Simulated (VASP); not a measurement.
# PIr2 (Fm-3m) in VASP: further runs

The runs below take PIr2 through single point, with PBEsol.

Everything below comes from runs of VASP 6.6.1. Logs are shortened: lines on timing, memory, paths and dates and some standing lists are left out, and cuts for length are marked.

## 1. The cell of the first run

It takes space group Fm-3m (No. 225, cubic). Conventional cell: a = 5.452 Å, b = 5.452 Å, c = 5.452 Å, α = 90.00°, β = 90.00°, γ = 90.00°. Within 3.1 Å of P (site symmetry m-3m) lie 8 Ir at 2.36 Å. Ir (site symmetry -43m) has 4 P at 2.36 Å and 6 Ir at 2.73 Å within 3.1 Å.

## 2. Single point, PBEsol

INCAR reads:

```
ALGO = Normal
EDIFF = 1E-7
ENCUT = 520
GGA = PS
ISIF = 2
ISMEAR = -1
LASPH = True
LCHARG = False
LREAL = False
LWAVE = False
NBANDS = 18
NELM = 80
PREC = Accurate
SIGMA = 0.1
```

KPOINTS reads:

```
k-points
0
Gamma
  14 14 14
```

POSCAR reads:

```
PIr2
1.0
    0.0000000000      2.7261232245      2.7261232245
    2.7261232245      0.0000000000      2.7261232245
    2.7261232245      2.7261232245      0.0000000000
P Ir
1 2
Direct
    0.0000000000      0.0000000000      0.0000000000
    0.2500000000      0.2500000000      0.2500000000
    0.7500000000      0.7500000000      0.7500000000
```

Potentials or basis: VASP PAW PBE potentials, release 64 (P, Ir).

The run is started by

```sh
cat potpaw_PBE.64/P/POTCAR potpaw_PBE.64/Ir/POTCAR > POTCAR
mpirun -np 1 vasp_std > vasp.out
```

OUTCAR:

```text
EDIFF = 1E-7
   ENCUT = 520
   GGA = PS
   ISIF = 2
   ISMEAR = -1
   LASPH = True
   LREAL = False
   NELM = 80
   PREC = Accurate

 ion  position               nearest neighbor table
   1  0.000  0.000  0.000-   3 2.36   3 2.36   3 2.36   2 2.36   3 2.36   2 2.36   2 2.36   2 2.36

   2  0.250  0.250  0.250-   1 2.36   1 2.36   1 2.36   1 2.36   3 2.73   3 2.73   3 2.73   3 2.73
                             3 2.73   3 2.73
   3  0.750  0.750  0.750-   1 2.36   1 2.36   1 2.36   1 2.36   2 2.73   2 2.73   2 2.73   2 2.73
                             2 2.73   2 2.73

  LATTYP: Found a face centered cubic cell.
 ALAT       =     5.4522464490

  Lattice vectors:

 A1 = (   0.0000000000,   2.7261232245,   2.7261232245)
 A2 = (   2.7261232245,   0.0000000000,   2.7261232245)
 A3 = (   2.7261232245,   2.7261232245,   0.0000000000)

Analysis of symmetry for initial positions (statically):
=====================================================================
 Subroutine PRICEL returns:
 Original cell was already a primitive cell.

 Routine SETGRP: Setting up the symmetry group for a
 face centered cubic supercell.

 Subroutine GETGRP returns: Found 48 space group operations
 (whereof 48 operations were pure point group operations)
 out of a pool of 48 trial point group operations.

The static configuration has the point symmetry O_h .

Analysis of symmetry for dynamics (positions and initial velocities):
=====================================================================
 Subroutine PRICEL returns:
 Original cell was already a primitive cell.

 Routine SETGRP: Setting up the symmetry group for a
 face centered cubic supercell.

 Subroutine GETGRP returns: Found 48 space group operations
 (whereof 48 operations were pure point group operations)
 out of a pool of 48 trial point group operations.

The dynamic configuration has the point symmetry O_h .

 Subroutine INISYM returns: Found 48 space group operations
 (whereof 48 operations are pure point group operations),
 and found     1 'primitive' translations

----------------------------------------------------------------------------------------

                                     Primitive cell

  volume of cell :      40.5197

  direct lattice vectors                    reciprocal lattice vectors
     0.000000000  2.726123225  2.726123225    -0.183410638  0.183410638  0.183410638
     2.726123225  0.000000000  2.726123225     0.183410638 -0.183410638  0.183410638
     2.726123225  2.726123225  0.000000000     0.183410638  0.183410638 -0.183410638

  length of vectors
     3.855320437  3.855320437  3.855320437     0.317676544  0.317676544  0.317676544

  position of ions in fractional coordinates (direct lattice)
     0.000000000  0.000000000  0.000000000
     0.250000000  0.250000000  0.250000000
     0.750000000  0.750000000  0.750000000

  ion indices of the primitive-cell ions
   primitive index   ion index
                 1           1
                 2           2
                 3           3

----------------------------------------------------------------------------------------

 KPOINTS: k-points

Automatic generation of k-mesh.
 Grid dimensions read from file:
 generate k-points for:   14   14   14

 Generating k-lattice:

  Cartesian coordinates                     Fractional coordinates (reciprocal lattice)
    -0.013100760  0.013100760  0.013100760     0.071428571  0.000000000  0.000000000
     0.013100760 -0.013100760  0.013100760     0.000000000  0.071428571  0.000000000
     0.013100760  0.013100760 -0.013100760     0.000000000  0.000000000  0.071428571

  Length of vectors
     0.022691182  0.022691182  0.022691182

  Shift w.r.t. Gamma in fractional coordinates (k-lattice)
     0.000000000  0.000000000  0.000000000

 Subroutine IBZKPT returns following result:
 ===========================================

 Found    104 irreducible k-points:

 Following reciprocal coordinates:
            Coordinates               Weight
  0.000000  0.000000  0.000000      1.000000
  0.071429  0.000000  0.000000      8.000000
  0.142857  0.000000  0.000000      8.000000
  0.214286  0.000000  0.000000      8.000000
  0.285714  0.000000  0.000000      8.000000
  0.357143  0.000000  0.000000      8.000000
[... 16 lines left out ...]
  0.214286  0.142857  0.000000     24.000000
  0.285714  0.142857  0.000000     24.000000
 [... further k-points ...]
   k-points           NKPTS =    104   k-points in BZ     NKDIM =    104   number of bands    NBANDS=     18
   number of dos      NEDOS =    301   number of ions     NIONS =      3
   total plane-waves  NPLWV =  27000
   dimension x,y,z NGX =    30 NGY =   30 NGZ =   30
   dimension x,y,z NGXF=    60 NGYF=   60 NGZF=   60
   ions per type =               1   2
   NGX,Y,Z   is equivalent  to a cutoff of  12.94, 12.94, 12.94 a.u.
   NGXF,Y,Z  is equivalent  to a cutoff of  25.87, 25.87, 25.87 a.u.
 SYSTEM =  unknown system
   PREC   = accura    normal or accurate (medium, high low for compatibility)
   ISTART =      0    job   : 0-new  1-cont  2-samecut
   ICHARG =      2    charge: 1-file 2-atom 10-const
   ISPIN  =      1    spin polarized calculation?
   LNONCOLLINEAR =      F non collinear calculations
   LSORBIT =      F    spin-orbit coupling
   LASPH  =      T    aspherical Exc in radial PAW
   ENCUT  =  520.0 eV  38.22 Ry    6.18 a.u.   7.17  7.17  7.17*2*pi/ulx,y,z
   NELM   =     80;   NELMIN=  2; NELMDL= -5     # of ELM steps
   EDIFF  = 0.1E-06   stopping-criterion for ELM
   LREAL  =      F    real-space projection
   EDIFFG = 0.1E-05   stopping-criterion for IOM
   NSW    =      0    number of steps for IOM
   IBRION =     -1    ionic relax: 0-MD 1-quasi-New 2-CG
   NFREE  =      0    steps in history (QN), initial steepest desc. (CG)
   ISIF   =      2    stress and relaxation
   ISYM   =      2    0-nonsym 1-usesym 2-fastsym
   POTIM  = 0.5000    time-step for ionic-motion
   TEBEG  =    0.0;   TEEND  =   0.0 temperature during run
   PSTRESS=    0.0 pullay stress
   NELECT =      23.0000    total number of electrons
   NUPDOWN=      -1.0000    fix difference up-down
   EMIN   =  10.00;   EMAX   =-10.00  energy-range for DOS
   EFERMI =   0.00;   METHOD = LEGACY
   ISMEAR =    -1;   SIGMA  =   0.10  broadening in eV -4-tet -1-fermi 0-gaus
   EFERMI_NEDOS =   21; number of points for ismear=-14 and -15
   IALGO  =     38    algorithm
   IMIX   =      4    mixing-type and parameters
     AMIX     =   0.40;   BMIX     =  1.00
     AMIX_MAG =   1.60;   BMIX_MAG =  1.00
  volume/ion in A,a.u.               =      13.51        91.15
  Fermi-wavevector in a.u.,A,eV,Ry     =   1.355487  2.561499 24.998589  1.837344
  Thomas-Fermi vector in A             =   2.482570
   LORBIT       =      0    0 simple, 1 ext, 2 COOP (PROOUT), +10 PAW based schemes
   GGA     = PS    functional components
   LHFCALC =     F    Hartree Fock is set to
   AEXX    =    0.0000 exact exchange contribution
   IVDW    =     0    specifies the selected vdW correction
   LEPSILON=     F    determine dielectric tensor
   LRPA    =     F    only Hartree local field effects (RPA)
 non-spin polarized calculation
  energy-cutoff  :      520.00
  volume of cell :       40.52
 maximum number of plane-waves:      1110
 NGX is ok and might be reduce to    30
   NGX = 15   NGY = 15   NGZ = 15

 number of electron      23.0000001 magnetization

 Free energy of the ion-electron system (eV)
  ---------------------------------------------------
  ext. energy  EPLUGINS =         0.00000000
  ---------------------------------------------------
  free energy    TOTEN  =       -26.62959979 eV

  energy without entropy =      -26.60113412  energy(sigma->0) =      -26.61536695

 E-fermi :  10.5707     XC(G=0): -13.3341

 val. band max:       10.5501585852   @ k =   0.5000   0.3571   0.1429
 cond. band min:      10.5713883595   @ k =  -0.1429   0.0714   0.0000
 fundamental gap:      0.0212297744
 Fermi energy:        10.5707194221

 k-point     1 :       0.0000    0.0000    0.0000
  band No.  band energies     occupation
      1      -4.3936      2.00000
      2       2.4993      2.00000
      3       2.4993      2.00000
      4       2.4993      2.00000
      5       4.1702      2.00000
      6       4.1702      2.00000
[... 10 lines left out ...]
     17      15.6441      0.00000
     18      15.6441      0.00000

 k-point     2 :       0.0714    0.0000    0.0000
  band No.  band energies     occupation
      1      -4.3237      2.00000
      2       2.4729      2.00000
      3       2.5464      2.00000
      4       2.5464      2.00000
      5       4.2315      2.00000
      6       4.2315      2.00000
[... 10 lines left out ...]
     17      16.0757      0.00000
     18      16.0757      0.00000

 k-point     3 :       0.1429    0.0000    0.0000
  band No.  band energies     occupation
      1      -4.1217      2.00000
      2       2.4096      2.00000
      3       2.6842      2.00000
      4       2.6842      2.00000
      5       4.4146      2.00000
      6       4.4146      2.00000
[... 10 lines left out ...]
     17      16.8742      0.00000
     18      16.8742      0.00000

 k-point     4 :       0.2143    0.0000    0.0000
  band No.  band energies     occupation
      1      -3.8114      2.00000
      2       2.3459      2.00000
      3       2.9008      2.00000
      4       2.9008      2.00000
      5       4.7165      2.00000
      6       4.7165      2.00000
[... 375 lines left out ...]
      4       2.8974      2.00000
      5       4.3286      2.00000
      6       4.6083      2.00000
[... 10 lines left out ...]
     17      17.0266      0.00000
     18      17.0266      0.00000

 k-point    23 :       0.2143    0.1429    0.0000
  band No.  band energies     occupation
      1      -3.8101      2.00000
      2       1.9897      2.00000
      3       3.1015      2.00000
      4       3.1249      2.00000
      5       4.4666      2.00000
      6       4.8503      2.00000
[... 10 lines left out ...]
     17      17.6081      0.00000
     18      17.6318      0.00000

 k-point    24 :       0.2857    0.1429    0.0000
  band No.  band energies     occupation
      1      -3.4968      2.00000
      2       1.9445      2.00000
      3       3.3130      2.00000
      4       3.3974      2.00000
      5       4.7325      2.00000
      6       5.1714      2.00000
[... 10 lines left out ...]
     17      18.2147      0.00000
     18      18.2360      0.00000

 [... further k-points ...]
[... 5 lines left out ...]
  --------------------------------------------------------------------------------------
  -------------------------------------------------------------------------------------
  Total        4.1953870      4.1953870      4.1953870      0.0000000     -0.0000000      0.0000000
  in kB      165.8884549    165.8884549    165.8884549      0.0000000     -0.0000000      0.0000000
  external PRESSURE =     165.8884549 kB  Pullay stress =       0.0000000 kB

 VOLUME and BASIS-vectors are now :
 -----------------------------------------------------------------------------
  energy-cutoff  :      520.00
  volume of cell :       40.52
      direct lattice vectors                 reciprocal lattice vectors
     0.000000000  2.726123225  2.726123225    -0.183410638  0.183410638  0.183410638
     2.726123225  0.000000000  2.726123225     0.183410638 -0.183410638  0.183410638
     2.726123225  2.726123225  0.000000000     0.183410638  0.183410638 -0.183410638

 POSITION                                       TOTAL-FORCE (eV/Angst)
 -----------------------------------------------------------------------------------
      0.00000      0.00000      0.00000         0.000000     -0.000000      0.000000
      1.36306      1.36306      1.36306        -0.000000     -0.000000     -0.000000
      4.08918      4.08918      4.08918         0.000000      0.000000      0.000000
 -----------------------------------------------------------------------------------
    total drift:                               -0.000000      0.000000      0.000000

  FREE ENERGIE OF THE ION-ELECTRON SYSTEM (eV)
  ---------------------------------------------------
  free  energy   TOTEN  =       -26.6295997873 eV

  energy  without entropy=      -26.6011341220  energy(sigma->0) =      -26.61536695
```

It took 47 s on 1 thread of Intel Xeon Platinum 8488C (Sapphire Rapids), shared host; peak memory 0.22 GiB.

What came out:

```yaml
Free_energy: -26.6296 eV
Pressure: 16.6 GPa
Band_gap_on_the_k_mesh: zero (an odd number of electrons rules out a gap without spin polarisation)
```

Caveat: the cell stands under pressure; the PAW data sets were made with another functional, which shifts forces and pressure a little; spin-orbit coupling is left out, which moves the levels of the heavy elements.

## 3. Single point, PBEsol

This run uses another cell than the first one, of 13.69 Å³/atom.

INCAR reads:

```
PREC = Accurate
ENCUT = 520
EDIFF = 1E-6
ISMEAR = -1
SIGMA = 0.1
LREAL = F
LASPH = T
NELM = 80
ALGO = Normal
ISIF = 2
LWAVE = F
LCHARG = F
GGA = PS
NBANDS = 18
```

KPOINTS reads:

```
regular mesh
0
Gamma
  14 14 14
```

POSCAR reads:

```
PIr2
1.0
    0.0000000000      2.7385873536      2.7385873536
    2.7385873536      0.0000000000      2.7385873536
    2.7385873536      2.7385873536      0.0000000000
P Ir
1 2
Direct
    0.0000000000      0.0000000000      0.0000000000
    0.2500000000      0.2500000000      0.2500000000
    0.7500000000      0.7500000000      0.7500000000
```

Potentials or basis: VASP PAW PBE potentials, release 64 (P, Ir).

The run is started by

```sh
cat potpaw_PBE.64/P/POTCAR potpaw_PBE.64/Ir/POTCAR > POTCAR
mpirun -np 1 vasp_std > vasp.out
```

OUTCAR:

```text
PREC = Accurate
   ENCUT = 520
   EDIFF = 1E-6
   ISMEAR = -1
   LREAL = F
   LASPH = T
   NELM = 80
   ISIF = 2
   GGA = PS

 ion  position               nearest neighbor table
   1  0.000  0.000  0.000-   3 2.37   3 2.37   3 2.37   2 2.37   3 2.37   2 2.37   2 2.37   2 2.37

   2  0.250  0.250  0.250-   1 2.37   1 2.37   1 2.37   1 2.37   3 2.74   3 2.74   3 2.74   3 2.74
                             3 2.74   3 2.74
   3  0.750  0.750  0.750-   1 2.37   1 2.37   1 2.37   1 2.37   2 2.74   2 2.74   2 2.74   2 2.74
                             2 2.74   2 2.74

[... 701 lines left out ...]
  Direction    XX          YY          ZZ          XY          YZ          ZX
  --------------------------------------------------------------------------------------
  -------------------------------------------------------------------------------------
  Total        2.9424952      2.9424952      2.9424952     -0.0000000     -0.0000000     -0.0000000
  in kB      114.7668746    114.7668746    114.7668746     -0.0000000     -0.0000000     -0.0000000
  external PRESSURE =     114.7668746 kB  Pullay stress =       0.0000000 kB

 VOLUME and BASIS-vectors are now :
 -----------------------------------------------------------------------------
  energy-cutoff  :      520.00
  volume of cell :       41.08
      direct lattice vectors                 reciprocal lattice vectors
     0.000000000  2.738587354  2.738587354    -0.182575881  0.182575881  0.182575881
     2.738587354  0.000000000  2.738587354     0.182575881 -0.182575881  0.182575881
     2.738587354  2.738587354  0.000000000     0.182575881  0.182575881 -0.182575881

 POSITION                                       TOTAL-FORCE (eV/Angst)
 -----------------------------------------------------------------------------------
      0.00000      0.00000      0.00000         0.000000      0.000000      0.000000
      1.36929      1.36929      1.36929        -0.000000      0.000000     -0.000000
      4.10788      4.10788      4.10788         0.000000     -0.000000      0.000000
 -----------------------------------------------------------------------------------
    total drift:                               -0.000000      0.000000      0.000000

  FREE ENERGIE OF THE ION-ELECTRON SYSTEM (eV)
  ---------------------------------------------------
  free  energy   TOTEN  =       -26.6786041115 eV

  energy  without entropy=      -26.6495747695  energy(sigma->0) =      -26.66408944
```

OSZICAR:

```text
N       E                     dE             d eps       ncg     rms          rms(c)
DAV:   1     0.187630094328E+03    0.18763E+03   -0.10265E+04  3744   0.120E+03
DAV:   2    -0.182238286821E+02   -0.20585E+03   -0.19441E+03  3746   0.341E+02
DAV:   3    -0.276563700811E+02   -0.94325E+01   -0.92262E+01  4712   0.777E+01
DAV:   4    -0.278521713348E+02   -0.19580E+00   -0.19514E+00  4612   0.108E+01
DAV:   5    -0.278558352707E+02   -0.36639E-02   -0.36632E-02  4716   0.146E+00    0.273E+01
DAV:   6    -0.268060212582E+02    0.10498E+01   -0.26030E+00  4956   0.184E+01    0.104E+01
DAV:   7    -0.267086543188E+02    0.97367E-01   -0.10913E-01  3994   0.255E+00    0.511E+00
DAV:   8    -0.266793332948E+02    0.29321E-01   -0.33928E-02  4278   0.984E-01    0.740E-01
DAV:   9    -0.266786938382E+02    0.63946E-03   -0.27045E-03  4180   0.412E-01    0.388E-01
DAV:  10    -0.266786253311E+02    0.68507E-04   -0.45839E-04  4598   0.212E-01    0.976E-02
DAV:  11    -0.266786053355E+02    0.19996E-04   -0.38748E-05  4550   0.545E-02    0.290E-02
DAV:  12    -0.266786041520E+02    0.11836E-05   -0.48743E-06  4478   0.126E-02    0.215E-03
DAV:  13    -0.266786041115E+02    0.40468E-07   -0.25811E-07  2010   0.446E-03
   1 F= -.26678604E+02 E0= -.26664089E+02  d E =-.290293E-01
```

Wall time 48 s (1 thread of Intel Xeon Platinum 8488C (Sapphire Rapids), shared host); peak memory 0.22 GiB.

Results:

```yaml
Free_energy: -26.6786 eV
Pressure: 11.5 GPa
Band_gap_on_the_k_mesh: zero (an odd number of electrons rules out a gap without spin polarisation)
```

Levels at points of the mesh, in eV from the Fermi level:
| k point | band 9 | band 10 | band 11 | band 12 | band 13 | band 14 | band 15 | band 16 |
| --- | --- | --- | --- | --- | --- | --- | --- | --- |
| (0.00, 0.00, 0.00) | -0.58 | 0.48 | 1.71 | 1.71 | 4.59 | 4.59 | 4.59 | 5.04 |
| (0.50, 0.00, 0.00) | -2.99 | -2.77 | -2.77 | -2.65 | 4.03 | 4.61 | 4.61 | 8.28 |
| (0.50, 0.50, 0.00) | -2.59 | -0.98 | -0.98 | -0.07 | 1.55 | 1.82 | 5.64 | 6.77 |

Caveat: the cell stands under pressure; the PAW data sets were made with another functional, which shifts forces and pressure a little; spin-orbit coupling is left out, which moves the levels of the heavy elements.

## 4. Single point, PBEsol

This run uses another cell than the first one, of 13.81 Å³/atom.

INCAR reads:

```
ALGO = Normal
EDIFF = 1E-6
ENCUT = 520
GGA = PS
ISIF = 2
ISMEAR = -1
LASPH = True
LCHARG = False
LREAL = False
LWAVE = False
NBANDS = 18
NELM = 100
PREC = Accurate
SIGMA = 0.1
```

KPOINTS reads:

```
k-points
0
Gamma
  14 14 14
```

POSCAR reads:

```
PIr2
1.0
    0.0000000000      2.7465204954      2.7465204954
    2.7465204954      0.0000000000      2.7465204954
    2.7465204954      2.7465204954      0.0000000000
P Ir
1 2
Direct
    0.0000000000      0.0000000000      0.0000000000
    0.2500000000      0.2500000000      0.2500000000
    0.7500000000      0.7500000000      0.7500000000
```

The run is started by

```sh
cat potpaw_PBE.64/P/POTCAR potpaw_PBE.64/Ir/POTCAR > POTCAR
mpirun -np 1 vasp_std > vasp.out
```

Wall time 49 s (1 thread of Intel Xeon Platinum 8488C (Sapphire Rapids), shared host); peak memory 0.22 GiB.

It converged, with:

| Quantity | Value |
| --- | --- |
| Free energy | -26.7009 eV |
| Pressure | 8.4 GPa |
| Band gap on the k mesh | zero (an odd number of electrons rules out a gap without spin polarisation) |

Levels at points of the mesh, in eV from the Fermi level:
```tsv
k point	band 10	band 11	band 12	band 13	band 14	band 15
(0.00, 0.00, 0.00)	0.46	1.68	1.68	4.54	4.54	4.54
(0.50, 0.00, 0.00)	-2.73	-2.73	-2.62	3.96	4.55	4.55
(0.50, 0.50, 0.00)	-0.96	-0.96	-0.07	1.52	1.79	5.58
```

Caveat: the cell stands under pressure; the PAW data sets were made with another functional, which shifts forces and pressure a little; spin-orbit coupling is left out, which moves the levels of the heavy elements.

## 5. The runs side by side

| cell | gap on the mesh (eV) | pressure (GPa) |
| --- | --- | --- |
| a = 3.855 Å, angles 60.0°, 3 atoms | none | 16.6 |
| a = 3.873 Å, angles 60.0°, 3 atoms | none | 11.5 |
| a = 3.884 Å, angles 60.0°, 3 atoms | none | 8.4 |

Alike in all rows: task single point; level PBEsol; potentials or basis VASP PAW PBE potentials, release 64 (P, Ir); no spin polarisation; k mesh 14 × 14 × 14; cutoff (eV) 520; smearing fermi-dirac 0.1 eV.

Caveats: the cell stands under pressure; the PAW data sets were made with another functional, which shifts forces and pressure a little; spin-orbit coupling is left out, which moves the levels of the heavy elements.

Absolute energies hang on the potentials; compare differences alone.

The gap in the log of VASP goes by the Fermi energy; the results here count the filled bands.